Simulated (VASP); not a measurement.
# CaZn (P-6m2) in VASP: further runs, part 2 of 2

VASP 6.6.1. Earlier steps stand in the parts before.

### Step 4. Single point, r2SCAN (strain +0.050 along x and y, +0.000 along z)

The input, POSCAR:

```
CaZn
1.0
    4.1140787216      0.0000000000      0.0000000000
   -2.0570393608      3.5628966860      0.0000000000
    0.0000000000      0.0000000000      4.3306280000
Ca Zn
1 1
Direct
    0.0000000000      0.0000000000      0.0000000000
    0.6666666667      0.3333333333      0.5000000000
```

The input, INCAR.step1:

```
  ALGO = Normal
  EDIFF = 1E-4
  ENCUT = 520
  GGA = PE
  ISMEAR = 0
  LASPH = True
  LCHARG = False
  LREAL = False
  LWAVE = True
  NBANDS = 18
  NELM = 60
  PREC = Accurate
  SIGMA = 0.15
```

The input, INCAR.step2:

```
  ALGO = Normal
  EDIFF = 1E-6
  ENCUT = 520
  ISIF = 2
  ISMEAR = 0
  ISTART = 1
  LASPH = True
  LCHARG = True
  LELF = True
  LMIXTAU = True
  LREAL = False
  LVHAR = True
  LWAVE = False
  METAGGA = R2SCAN
  NBANDS = 18
  NELM = 60
  PREC = Accurate
  SIGMA = 0.15
```

The input, KPOINTS:

```
k-points
0
Gamma
  15 15 12
```

Potentials or basis: VASP PAW PBE potentials, release 64 (Ca_sv, Zn).

Launch:

```bash
> cat potpaw_PBE.64/Ca_sv/POTCAR potpaw_PBE.64/Zn/POTCAR > POTCAR
> cp INCAR.step1 INCAR
> mpirun -np 1 vasp_std > vasp.out
> cp INCAR.step2 INCAR
> mpirun -np 1 vasp_std > vasp.out
```

OUTCAR:

```text
EDIFF = 1E-6
   ENCUT = 520
   ISIF = 2
   ISMEAR = 0
   ISTART = 1
   LASPH = True
   LREAL = False
   METAGGA = R2SCAN
   NELM = 60
   PREC = Accurate

 ion  position               nearest neighbor table
   1  0.000  0.000  0.000-
   2  0.667  0.333  0.500-

  LATTYP: Found a hexagonal cell.
 ALAT       =     4.1140787216
 C/A-ratio  =     1.0526361533

  Lattice vectors:

 A1 = (   4.1140787216,   0.0000000000,   0.0000000000)
 A2 = (  -2.0570393608,   3.5628966860,   0.0000000000)
 A3 = (   0.0000000000,   0.0000000000,   4.3306280000)

Analysis of symmetry for initial positions (statically):
=====================================================================
 Subroutine PRICEL returns:
 Original cell was already a primitive cell.

 Routine SETGRP: Setting up the symmetry group for a
 hexagonal supercell.

 Subroutine GETGRP returns: Found 12 space group operations
 (whereof 12 operations were pure point group operations)
 out of a pool of 24 trial point group operations.

The static configuration has the point symmetry D_3h.

Analysis of symmetry for dynamics (positions and initial velocities):
=====================================================================
 Subroutine PRICEL returns:
 Original cell was already a primitive cell.

 Routine SETGRP: Setting up the symmetry group for a
 hexagonal supercell.

 Subroutine GETGRP returns: Found 12 space group operations
 (whereof 12 operations were pure point group operations)
 out of a pool of 24 trial point group operations.

The dynamic configuration has the point symmetry D_3h.

 Subroutine INISYM returns: Found 12 space group operations
 (whereof 12 operations are pure point group operations),
 and found     1 'primitive' translations

----------------------------------------------------------------------------------------

                                     Primitive cell
[... 108 lines left out ...]
   IALGO  =     38    algorithm
   IMIX   =      4    mixing-type and parameters
     AMIX     =   0.40;   BMIX     =  1.00
     AMIX_MAG =   1.60;   BMIX_MAG =  1.00
  volume/ion in A,a.u.               =      31.74       214.19
  Fermi-wavevector in a.u.,A,eV,Ry     =   1.149936  2.173063 17.991687  1.322352
  Thomas-Fermi vector in A             =   2.286602
   LORBIT       =      0    0 simple, 1 ext, 2 COOP (PROOUT), +10 PAW based schemes
   METAGGA = R2SCAN    functional components
   LHFCALC =     F    Hartree Fock is set to
   AEXX    =    0.0000 exact exchange contribution
   IVDW    =     0    specifies the selected vdW correction
   LEPSILON=     F    determine dielectric tensor
   LRPA    =     F    only Hartree local field effects (RPA)
 non-spin polarized calculation
 Gauss-broadening in eV      SIGMA  =   0.15
  energy-cutoff  :      520.00
  volume of cell :       63.48
 maximum number of plane-waves:      1744
 NGX is ok and might be reduce to    32
   NGX = 15   NGY = 15   NGZ = 17

 number of electron      21.9999997 magnetization

 Free energy of the ion-electron system (eV)
  ---------------------------------------------------
  ext. energy  EPLUGINS =         0.00000000
  ---------------------------------------------------
  free energy    TOTEN  =       -15.88920412 eV

  energy without entropy =      -15.87460980  energy(sigma->0) =      -15.88190696

 E-fermi :   1.4499     XC(G=0):  -8.9693

 val. band max:        1.4486188947   @ k =   0.3333   0.2667   0.1667
 cond. band min:       1.4504312081   @ k =   0.2667   0.2667   0.3333
 fundamental gap:      0.0018123134
 Fermi energy:         1.4499325565

 k-point     1 :       0.0000    0.0000    0.0000
  band No.  band energies     occupation
      1     -42.0760      2.00000
      2     -22.1809      2.00000
      3     -22.1537      2.00000
      4     -22.1536      2.00000
      5      -5.8766      2.00000
      6      -5.8305      2.00000
[... 481 lines left out ...]
      5      -5.8534      2.00000
      6      -5.8464      2.00000
[... 10 lines left out ...]
     17       5.9987      0.00000
     18       8.6879      0.00000

 [... further k-points ...]

------------------------ aborting loop because EDIFF is reached ----------------------------------------

  FORCE on cell =-STRESS in cart. coord.  units (eV):
  Direction    XX          YY          ZZ          XY          YZ          ZX
  --------------------------------------------------------------------------------------
  -------------------------------------------------------------------------------------
  Total       -0.9770278     -0.9770278     -1.3259337      0.0000000      0.0000000      0.0000000
  in kB      -24.6598708    -24.6598708    -33.4661453      0.0000000      0.0000000      0.0000000
  external PRESSURE =     -27.5952956 kB  Pullay stress =       0.0000000 kB

 VOLUME and BASIS-vectors are now :
 -----------------------------------------------------------------------------
  energy-cutoff  :      520.00
  volume of cell :       63.48
      direct lattice vectors                 reciprocal lattice vectors
     4.114078722  0.000000000  0.000000000     0.243067784  0.140335251  0.000000000
    -2.057039361  3.562896686  0.000000000     0.000000000  0.280670502  0.000000000
     0.000000000  0.000000000  4.330628000     0.000000000  0.000000000  0.230913392

 POSITION                                       TOTAL-FORCE (eV/Angst)
 -----------------------------------------------------------------------------------
      0.00000      0.00000      0.00000         0.000000      0.000000      0.000000
      2.05704      1.18763      2.16531        -0.000000      0.000000      0.000000
 -----------------------------------------------------------------------------------
    total drift:                               -0.000004      0.000002      0.000000

  FREE ENERGIE OF THE ION-ELECTRON SYSTEM (eV)
  ---------------------------------------------------
  free  energy   TOTEN  =       -15.8892041180 eV

  energy  without entropy=      -15.8746097973  energy(sigma->0) =      -15.88190696
```

OUTCAR.step1:

```text
EDIFF = 1E-4
   ENCUT = 520
   GGA = PE
   ISMEAR = 0
   LASPH = True
[... 726 lines left out ...]
 -----------------------------------------------------------------------------------
      0.00000      0.00000      0.00000         0.000000     -0.000000      0.000000
      2.05704      1.18763      2.16531        -0.000000      0.000000      0.000000
 -----------------------------------------------------------------------------------
    total drift:                               -0.000004      0.000002      0.000000

  FREE ENERGIE OF THE ION-ELECTRON SYSTEM (eV)
  ---------------------------------------------------
  free  energy   TOTEN  =        -3.1114852440 eV

  energy  without entropy=       -3.0961184842  energy(sigma->0) =       -3.10380186
```

OSZICAR.step1:

```text
N       E                     dE             d eps       ncg     rms          rms(c)
DAV:   1     0.141152614529E+03    0.14115E+03   -0.10784E+04  6804   0.132E+03
DAV:   2     0.244315524485E+01   -0.13871E+03   -0.13596E+03  7064   0.298E+02
DAV:   3    -0.303513904882E+01   -0.54783E+01   -0.54417E+01  9314   0.663E+01
DAV:   4    -0.321967238777E+01   -0.18453E+00   -0.18388E+00  9622   0.847E+00
DAV:   5    -0.322217975367E+01   -0.25074E-02   -0.25052E-02  8850   0.100E+00    0.296E+00
DAV:   6    -0.311710675065E+01    0.10507E+00   -0.63323E-01  8772   0.832E+00    0.185E+00
DAV:   7    -0.311217871783E+01    0.49280E-02   -0.43178E-02  8132   0.239E+00    0.972E-01
DAV:   8    -0.311176725466E+01    0.41146E-03   -0.96226E-03  7838   0.824E-01    0.965E-02
DAV:   9    -0.311146487119E+01    0.30238E-03   -0.13467E-03  8122   0.305E-01    0.263E-02
DAV:  10    -0.311148524401E+01   -0.20373E-04   -0.18368E-04  7534   0.865E-02
   1 F= -.31114852E+01 E0= -.31038019E+01  d E =-.153668E-01
```

Run time: 8.2 min. Hardware: 1 thread of Intel Xeon Platinum 8375C at 2.90GHz (Ice Lake), shared host; peak memory 0.36 GiB.

What came out:

```
Free energy            : -15.8892 eV
Pressure               : -2.8 GPa
Band gap on the k mesh : zero (bands 11 and 12 overlap by 2.04 eV)
```

Caveat: the cell differs from its parent crystal (strain +0.050 along x and y, +0.000 along z); the PAW data sets were made with another functional, which shifts forces and pressure a little.

### Step 5. Summary

```tsv
cell	gap on the mesh (eV)	pressure (GPa)
a = 4.114 Å, angles 90.0, 90.0, 120.0°, 2 atoms	none	-1.6
a = 3.918, b = 3.918, c = 4.547 Å, angles 90.0, 90.0, 120.0°, 2 atoms	none	-2.0
a = 4.114, b = 4.114, c = 4.331 Å, angles 90.0, 90.0, 120.0°, 2 atoms	none	-2.8
```

Alike in all rows: task single point; level r2SCAN; potentials or basis VASP PAW PBE potentials, release 64 (Ca_sv, Zn); no spin polarisation; k mesh 15 × 15 × 12; cutoff (eV) 520; smearing gaussian 0.15 eV.

Caveats: the PAW data sets were made with another functional, which shifts forces and pressure a little.

Absolute energies hang on the potentials; compare differences alone.

The gap in the log of VASP goes by the Fermi energy; the results here count the filled bands.